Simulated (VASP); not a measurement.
# SnS2: lattice, stiffness and zone-centre modes

What lattice, stiffness and vibrations does SnS2 have at one level of theory? The starting structure is a computed structure from the Materials Project. All runs use PBEsol.

Method: Kohn-Sham DFT with plane waves and PAW; PBEsol, in VASP 6.6.1.

**1. Set-up**

Symmetry: P-3m1, No. 164, trigonal system. The conventional cell has a = 3.674 Å, b = 3.674 Å, c = 6.229 Å, α = 90.00°, β = 90.00°, γ = 120.00°. Nearest to Sn lie 6 S at 2.58 Å. Nearest to S lie 3 Sn at 2.58 Å. Farther neighbours and most contacts between anions are not listed.

Structure file:

```cif
data_structure
_symmetry_space_group_name_H-M 'P 1'
_symmetry_Int_Tables_number 1
_cell_length_a 3.6743
_cell_length_b 3.6743
_cell_length_c 6.2288
_cell_angle_alpha 90.000
_cell_angle_beta 90.000
_cell_angle_gamma 120.000
_cell_volume 72.83
loop_
_atom_site_label
_atom_site_type_symbol
_atom_site_fract_x
_atom_site_fract_y
_atom_site_fract_z
_atom_site_occupancy
Sn1 Sn 0.00000 0.00000 0.00000 1
S2 S 0.66667 0.33333 0.76535 1
S3 S 0.33333 0.66667 0.23465 1
```

**2. Relaxation**

This run starts from the cell of an earlier relaxation, which isn't shown; the restart sets up the plane waves anew.

Contents of INCAR:

```
SYSTEM = SnS2
PREC = Accurate
ENCUT = 500
EDIFF = 1E-07
NELM = 100
ISMEAR = 0
SIGMA = 0.03
LREAL = .FALSE.
ALGO = Normal
GGA = PS
NBANDS = 19
LORBIT = 11
LWAVE = .FALSE.
LCHARG = .FALSE.
KPAR = 4
IBRION = 2
NSW = 50
ISIF = 3
EDIFFG = -0.002
```

Contents of POSCAR:

```
SnS2
1.0
    3.6518383910      0.0000000000      0.0000000000
   -1.8259191955      3.1625848172      0.0000000000
    0.0000000000      0.0000000000      6.0415812990
Sn S
1 2
Direct
    0.0000000000      0.0000000000      0.0000000000
    0.6666666667      0.3333333333      0.7562275283
    0.3333333333      0.6666666667      0.2437724717
```

Contents of KPOINTS:

```
Automatic mesh
0
Gamma
6 6 4
0 0 0
```

PAW data sets: Sn_d and S (PBE family, release 64).

Launch:

```
$ mpirun -np 4 vasp_std
```

The program printed:

```text
[banner, memory and clock lines left out]
running    4 mpi-ranks, on    1 nodes
 distrk:  each k-point on    1 cores,    4 groups
 distr:  one band on    1 cores,    1 groups

 POSCAR found type information on POSCAR SnS
 POSCAR found :  2 types and       3 ions
|                                                                             |
|               ----> ADVICE to this user running VASP <----                  |
|                                                                             |
|     You enforced a specific xc type in the INCAR file but a different       |
|     [... a line on the potential file left out ...]
|     I HOPE YOU KNOW WHAT YOU ARE DOING!                                     |
|                                                                             |

 LDA part: xc-table for (Slater+PW92), standard interpolation
 POSCAR, INCAR and KPOINTS ok, starting setup
 FFT: planning ... GRIDC
 FFT: planning ... GRID_SOFT
 FFT: planning ... GRID
 WAVECAR not read
 entering main loop
       N       E                     dE             d eps       ncg     rms          rms(c)
DAV:   1     0.203173609537E+03    0.20317E+03   -0.12262E+04   918   0.158E+03
DAV:   2     0.851273465485E+01   -0.19466E+03   -0.18823E+03   966   0.386E+02
DAV:   3    -0.139463925145E+02   -0.22459E+02   -0.22098E+02  1145   0.118E+02
DAV:   4    -0.147041720040E+02   -0.75778E+00   -0.75633E+00  1098   0.229E+01
DAV:   5    -0.147259488151E+02   -0.21777E-01   -0.21774E-01  1365   0.389E+00    0.848E+00
DAV:   6    -0.143002067346E+02    0.42574E+00   -0.84480E-01  1374   0.109E+01    0.589E+00
DAV:   7    -0.142652748687E+02    0.34932E-01   -0.26588E-01  1236   0.368E+00    0.153E+00
DAV:   8    -0.142620492869E+02    0.32256E-02   -0.26785E-02  1219   0.167E+00    0.599E-01
DAV:   9    -0.142620416639E+02    0.76230E-05   -0.21303E-03  1070   0.358E-01    0.145E-01
DAV:  10    -0.142620462613E+02   -0.45975E-05   -0.27513E-04  1199   0.112E-01    0.609E-02
DAV:  11    -0.142620710402E+02   -0.24779E-04   -0.40027E-05  1030   0.386E-02    0.149E-02
DAV:  12    -0.142620724552E+02   -0.14151E-05   -0.22703E-06  1170   0.110E-02    0.127E-02
DAV:  13    -0.142620736379E+02   -0.11827E-05   -0.18974E-06  1014   0.898E-03    0.299E-03
DAV:  14    -0.142620736339E+02    0.40736E-08   -0.75527E-08   904   0.187E-03
   1 F= -.14262074E+02 E0= -.14262074E+02  d E =-.142621E+02
 curvature:   0.00 expect dE= 0.000E+00 dE for cont linesearch  0.000E+00
 trial: gam= 0.00000 g(F)=  0.171E-06 g(S)=  0.106E-06 ort = 0.000E+00 (trialstep = 0.100E+01)
 search vector abs. value=  0.278E-06
 reached required accuracy - stopping structural energy minimisation
```

Elapsed: 8.6 s, on 4 MPI ranks of Intel Xeon 6975P-C (Granite Rapids), shared host; peak memory 0.77 GiB; 31 s of CPU time.

The logs omit lines about the potential files and the build; timing stands in the text.

OUTCAR, selected parts (step 2):

```text
ion  position               nearest neighbor table
   1  0.000  0.000  0.000-   2 2.57   3 2.57   2 2.57   3 2.57   2 2.57   3 2.57
   2  0.667  0.333  0.756-   1 2.57   1 2.57   1 2.57
   3  0.333  0.667  0.244-   1 2.57   1 2.57   1 2.57

  LATTYP: Found a hexagonal cell.
 ALAT       =     3.6518383910
 C/A-ratio  =     1.6543944863

 Subroutine GETGRP returns: Found 12 space group operations
 (whereof 12 operations were pure point group operations)

The static configuration has the point symmetry D_3d.

 Found     24 irreducible k-points:

   k-points           NKPTS =     24   k-points in BZ     NKDIM =     24   number of bands    NBANDS=     19

   dimension x,y,z NGX =    28 NGY =   28 NGZ =   48
   dimension x,y,z NGXF=    56 NGYF=   56 NGZF=   96

   ENCUT  =  500.0 eV  36.75 Ry    6.06 a.u.   6.66  6.66 11.02*2*pi/ulx,y,z

   NELECT =      26.0000    total number of electrons

 k-points in reciprocal lattice and weights: Automatic mesh
   0.00000000  0.00000000  0.00000000       0.007
   0.16666667 -0.00000000  0.00000000       0.042
   0.33333333 -0.00000000  0.00000000       0.042
   0.50000000  0.00000000  0.00000000       0.021
   0.16666667  0.16666667  0.00000000       0.042
   0.33333333  0.16666667  0.00000000       0.083
   0.33333333  0.33333333  0.00000000       0.014
   0.00000000  0.00000000  0.25000000       0.014
   0.16666667 -0.00000000  0.25000000       0.042
[...]
0.33333333  0.16666667  0.50000000       0.083
   0.33333333  0.33333333  0.50000000       0.014

 average (electrostatic) potential at core
       1-101.8867       2 -86.1494       3 -86.1494

 E-fermi :   4.3179

 k-point     1 :       0.0000    0.0000    0.0000
  band No.  band energies     occupation
    ...
      9       3.6762      2.00000
     10       3.6762      2.00000
     11       3.9888      2.00000
     12       3.9888      2.00000
     13       4.1793      2.00000
     14       6.1707      0.00000
     15       7.8544      0.00000
     16       9.6478      0.00000
     17       9.6478      0.00000
     18      12.9637      0.00000
    ...

 k-point     2 :       0.1667   -0.0000    0.0000
  band No.  band energies     occupation
    ...
      9       1.8221      2.00000
     10       2.9295      2.00000
     11       2.9320      2.00000
     12       4.1594      2.00000
     13       4.1889      2.00000
     14       7.1171      0.00000
     15       8.6630      0.00000
     16       9.7171      0.00000
     17      10.1600      0.00000
     18      12.1151      0.00000
    ...

 k-point     3 :       0.3333   -0.0000    0.0000
  band No.  band energies     occupation
    ...
      9       0.3452      2.00000
     10       1.6650      2.00000
     11       2.1079      2.00000
     12       3.8327      2.00000
     13       4.0853      2.00000
     14       6.3249      0.00000
     15       8.9021      0.00000
     16      10.5151      0.00000
     17      10.5686      0.00000
     18      11.4120      0.00000
    ...

  Total        0.0015738      0.0015738     -0.0012864      0.0000000      0.0000000     -0.0000000
  in kB        0.0361364      0.0361364     -0.0295383      0.0000000      0.0000000     -0.0000000
  external PRESSURE =       0.0142448 kB  Pullay stress =       0.0000000 kB

  energy-cutoff  :      500.00
  volume of cell :       69.78
      direct lattice vectors                 reciprocal lattice vectors
     3.651838391  0.000000000  0.000000000     0.273834681  0.158098527  0.000000000
    -1.825919196  3.162584817  0.000000000     0.000000000  0.316197053  0.000000000
     0.000000000  0.000000000  6.041581299     0.000000000  0.000000000  0.165519580

 POSITION                                       TOTAL-FORCE (eV/Angst)
 -----------------------------------------------------------------------------------
      0.00000      0.00000      0.00000         0.000000      0.000000      0.000000
      1.82592      1.05419      4.56881         0.000000     -0.000000     -0.001332
     -0.00000      2.10839      1.47277        -0.000000      0.000000      0.001332
 -----------------------------------------------------------------------------------
    total drift:                               -0.000000      0.000000      0.000000

  FREE ENERGIE OF THE ION-ELECTRON SYSTEM (eV)
  ---------------------------------------------------
  free  energy   TOTEN  =       -14.2620736339 eV

  energy  without entropy=      -14.2620736338  energy(sigma->0) =      -14.26207363

 reached required accuracy - stopping structural energy minimisation

 total charge
# of ion       s       p       d       tot
------------------------------------------
    1        1.020   1.057  10.149  12.226
    2        1.360   2.315   0.000   3.675
    3        1.360   2.315   0.000   3.675
--------------------------------------------------
tot          3.740   5.687  10.149  19.575

[... 3 further parts left out ...]
```

CONTCAR:

```
SnS2
   1.00000000000000
     3.6518383910000001    0.0000000000000000    0.0000000000000000
    -1.8259191955000000    3.1625848172000000    0.0000000000000000
     0.0000000000000000    0.0000000000000000    6.0415812989999997
  Sn              S
     1     2
Direct
     0.0000000000000000    0.0000000000000000    0.0000000000000000
     0.6666666667000030    0.3333333332999970    0.7562275283000019
     0.3333333332999970    0.6666666667000030    0.2437724716999981
```

The PAW data sets were made with PBE, which is usual practice but a small mismatch for other functionals. The run keeps the 12 symmetry operations of its start, so it cannot find a distortion of lower symmetry.

The relaxed cell holds 23.259 Å³ an atom, with a = 3.652 Å (-0.6 % against the database cell) and c = 6.042 Å (-3.0 % against the database cell). Pressures at 0.985 and 1.015 times this volume, from two more relaxations that aren't shown, give a bulk modulus of 12.9 GPa.

**3. Elastic constants**

Contents of INCAR:

```
SYSTEM = SnS2
PREC = Accurate
ENCUT = 700
EDIFF = 1E-08
NELM = 100
ISMEAR = 0
SIGMA = 0.03
LREAL = .FALSE.
ALGO = Normal
GGA = PS
NBANDS = 19
LORBIT = 11
LWAVE = .FALSE.
LCHARG = .FALSE.
KPAR = 4
IBRION = 6
NFREE = 2
POTIM = 0.015
ISIF = 3
NSW = 1
KBLOWUP = .FALSE.
```

POSCAR is that of step 2.

Contents of KPOINTS:

```
Automatic mesh
0
Gamma
9 9 4
0 0 0
```

Launch:

```
$ mpirun -np 4 vasp_std
```

The program printed:

```text
[banner, memory and clock lines left out]
running    4 mpi-ranks, on    1 nodes
[...]
[... a notice as in an earlier step ...]

 LDA part: xc-table for (Slater+PW92), standard interpolation
 POSCAR, INCAR and KPOINTS ok, starting setup
[...]
WARNING: random wavefunctions but no delay for mixing, default for NELMDL
 entering main loop
       N       E                     dE             d eps       ncg     rms          rms(c)
DAV:   1     0.231528340848E+03    0.23153E+03   -0.14718E+04  1657   0.196E+03
DAV:   2     0.142977416042E+02   -0.21723E+03   -0.21061E+03  1718   0.457E+02
DAV:   3    -0.135648462665E+02   -0.27863E+02   -0.27160E+02  2000   0.133E+02
DAV:   4    -0.147044382809E+02   -0.11396E+01   -0.11366E+01  2034   0.269E+01
[...]
DAV:  12    -0.142693291327E+02   -0.15894E-05   -0.22963E-06  2112   0.113E-02    0.124E-02
DAV:  13    -0.142693302974E+02   -0.11646E-05   -0.18505E-06  1793   0.902E-03    0.272E-03
DAV:  14    -0.142693302933E+02    0.40864E-08   -0.80685E-08  2126   0.189E-03
[...]
2 F= -.14262598E+02 E0= -.14262598E+02  d E =-.198276E-12
   3 F= -.14262155E+02 E0= -.14262155E+02  d E =-.145080E-25
   4 F= -.14262532E+02 E0= -.14262532E+02  d E =-.428711E-14
   5 F= -.14262216E+02 E0= -.14262216E+02  d E =-.106627E-10
   6 F= -.14264466E+02 E0= -.14264466E+02  d E =-.768036E-12
   7 F= -.14262998E+02 E0= -.14262998E+02  d E =-.126399E-26
   8 F= -.14267090E+02 E0= -.14267090E+02  d E =-.874982E-23
   9 F= -.14267090E+02 E0= -.14267090E+02  d E =-.867212E-23
  10 F= -.14267205E+02 E0= -.14267205E+02  d E =-.490239E-22
  11 F= -.14267196E+02 E0= -.14267196E+02  d E =-.155755E-23
  12 F= -.14267211E+02 E0= -.14267211E+02  d E =-.842441E-23
  13 F= -.14267211E+02 E0= -.14267211E+02  d E =-.843461E-23
  14 F= -.14268619E+02 E0= -.14268619E+02  d E =-.346667E-23
  15 F= -.14268619E+02 E0= -.14268619E+02  d E =-.346386E-23
  16 F= -.14267345E+02 E0= -.14267345E+02  d E =-.717989E-23
  17 F= -.14267345E+02 E0= -.14267345E+02  d E =-.716957E-23
  18 F= -.14268888E+02 E0= -.14268888E+02  d E =-.123515E-25
  19 F= -.14268888E+02 E0= -.14268888E+02  d E =-.123434E-25
  20 F= -.14268113E+02 E0= -.14268113E+02  d E =-.211643E-26
  21 F= -.14268328E+02 E0= -.14268328E+02  d E =-.859661E-20
 Finite differences progress:
  Degree of freedom:  10/ 10
  Displacement:        2/  2
  Total:              20/ 20
```

Wall time 7.8 min (4 MPI ranks); peak memory 2.5 GiB.

From OUTCAR (step 3):

```text
  Total       -0.1042580     -0.1042580     -0.1897023     -0.0000000      0.0000000      0.0000000
  in kB       -2.3939537     -2.3939537     -4.3559089     -0.0000000      0.0000000      0.0000000
  external PRESSURE =      -3.0479388 kB  Pullay stress =       0.0000000 kB

 POSITION                                       TOTAL-FORCE (eV/Angst)
 -----------------------------------------------------------------------------------
      0.00000      0.00000      0.00000        -0.000000      0.000000     -0.131251
      1.82592      1.05419      4.55381        -0.000000      0.000000      0.139653
     -0.00000      2.10839      1.47277         0.000000     -0.000000     -0.008402
 -----------------------------------------------------------------------------------
    total drift:                                0.000000      0.000000      0.000073

  FREE ENERGIE OF THE ION-ELECTRON SYSTEM (eV)
  ---------------------------------------------------
  free  energy   TOTEN  =       -14.2683284728 eV

  energy  without entropy=      -14.2683284728  energy(sigma->0) =      -14.26832847

[... 3 further parts left out ...]
[key lines of the parts left out:]
E-fermi :   4.4017
```

The last energy, forces and stress in OUTCAR belong to the last displaced cell, not to that of POSCAR.

The elastic tensor has C11 = 122.2, C12 = 31.1, C44 = 5.7 GPa, among others; its Hill averages are a bulk modulus of 25.1 and a shear modulus of 17.5 GPa.

**4. Modes of the relaxed cell**

Contents of INCAR:

```
SYSTEM = SnS2
PREC = Accurate
ENCUT = 500
EDIFF = 1E-08
NELM = 100
ISMEAR = 0
SIGMA = 0.03
LREAL = .FALSE.
ALGO = Normal
GGA = PS
NBANDS = 19
LORBIT = 11
LWAVE = .FALSE.
LCHARG = .FALSE.
KPAR = 4
IBRION = 8
LEPSILON = .TRUE.
LPEAD = .TRUE.
ISIF = 2
```

POSCAR is that of step 3.

Contents of KPOINTS:

```
Automatic mesh
0
Gamma
14 14 8
0 0 0
```

Launch:

```
$ mpirun -np 4 vasp_std
```

The program printed:

```text
[banner, memory and clock lines left out]
running    4 mpi-ranks, on    1 nodes
[...]
[... a notice as in an earlier step ...]

 LDA part: xc-table for (Slater+PW92), standard interpolation
 POSCAR, INCAR and KPOINTS ok, starting setup
[...]
entering main loop
       N       E                     dE             d eps       ncg     rms          rms(c)
DAV:   1     0.207399150582E+03    0.20740E+03   -0.12214E+04  6492   0.156E+03
DAV:   2     0.937659920993E+01   -0.19802E+03   -0.19110E+03  6962   0.399E+02
DAV:   3    -0.138759100784E+02   -0.23253E+02   -0.22729E+02  7851   0.120E+02
DAV:   4    -0.147078879399E+02   -0.83198E+00   -0.83032E+00  8093   0.239E+01
[...]
DAV:  12    -0.142688055459E+02   -0.15881E-05   -0.23020E-06  8360   0.113E-02    0.126E-02
DAV:  13    -0.142688067133E+02   -0.11673E-05   -0.18849E-06  7062   0.902E-03    0.276E-03
DAV:  14    -0.142688067124E+02    0.83446E-09   -0.84053E-08  8399   0.191E-03
   1 F= -.14268807E+02 E0= -.14268807E+02  d E =-.277600E-24
[...]
RMM:  13    -0.102628832024E+00   -0.55897E-09    0.31513E-08 53099   0.299E-05    0.289E-07
 first order change of Fermi-energy   0.22600E-05
 force on displaced ion       2 direction 1 :  -3.942   0.000   0.000
 Born effective charge ion    2 direction 1 :  -2.440  -0.000  -0.000
 Linear response progress:
  Degree of freedom:   4/  4
       N       E                     dE             d eps       ncg     rms          rms(c)
RMM:   1    -0.125995174609E+00   -0.12600E+00    0.48021E-03 14614   0.200E+00
RMM:   2    -0.122993440948E+00    0.30017E-02   -0.28507E-03 11634   0.326E-01    0.177E-01
RMM:   3    -0.122875578430E+00    0.11786E-03   -0.35587E-04 12402   0.106E-01    0.732E-02
RMM:   4    -0.122908874215E+00   -0.33296E-04   -0.67341E-05 12720   0.501E-02    0.312E-02
[...]
RMM:  11    -0.122949147885E+00   -0.23556E-07   -0.33461E-07 13189   0.692E-05    0.138E-05
RMM:  12    -0.122949170705E+00   -0.22820E-07   -0.15652E-07 13570   0.384E-05    0.281E-06
RMM:  13    -0.122949174393E+00   -0.36883E-08   -0.66549E-08 13380   0.291E-05    0.126E-06
 first order change of Fermi-energy   0.13009E+01
 force on displaced ion       2 direction 3 :   0.000  -0.000  -9.871
 Born effective charge ion    2 direction 3 :   0.000   0.000  -0.857
 Born effective charges drift removed
 Linear response finished
```

Elapsed: 11 min, on 4 MPI ranks; peak memory 8.5 GiB.

Parts of OUTCAR (step 4):

```text
  Total       -0.0282097     -0.0282097      0.0201106     -0.0000000      0.0000000      0.0000000
  in kB       -0.6477464     -0.6477464      0.4617754     -0.0000000      0.0000000      0.0000000
  external PRESSURE =      -0.2779058 kB  Pullay stress =       0.0000000 kB

 POSITION                                       TOTAL-FORCE (eV/Angst)
 -----------------------------------------------------------------------------------
      0.00000      0.00000      0.00000         0.000000      0.000000      0.000000
      1.82592      1.05419      4.56881         0.000000     -0.000000     -0.007754
     -0.00000      2.10839      1.47277        -0.000000      0.000000      0.007754
 -----------------------------------------------------------------------------------
    total drift:                               -0.000000      0.000000      0.000000

 MACROSCOPIC STATIC DIELECTRIC TENSOR (including local field effects in DFT)
 ------------------------------------------------------
           8.345826     0.000000     0.000000
           0.000000     8.345826     0.000000
           0.000000     0.000000     5.639511
 ------------------------------------------------------

 MACROSCOPIC STATIC DIELECTRIC TENSOR IONIC CONTRIBUTION
 ------------------------------------------------------
           9.762907    -0.000000    -0.000000
          -0.000000     9.762907    -0.000000
          -0.000000    -0.000000     0.429497
 ------------------------------------------------------

[... 1 part as in an earlier step ...]

[... 1 further part left out ...]
```

The zone-centre modes at 23.259 Å³ an atom are A2u 339.4, A1g 304.4, Eu 203.2, Eg 200.2 cm⁻¹.

(Continued in part 2 of 2.)

[Lines on the potential files, build, host, timing and source positions are cut from VASP's logs without a mark.]

[Logs are printed without paths, hosts, clocks, repeated set-up lines and the standing remarks that a program may print on its own settings, such as how far it seeks lower states.]

[Hosts, paths, dates, database ids (printed as entryN), source tags and the programs' standing remarks are cut or masked in the printed files.]
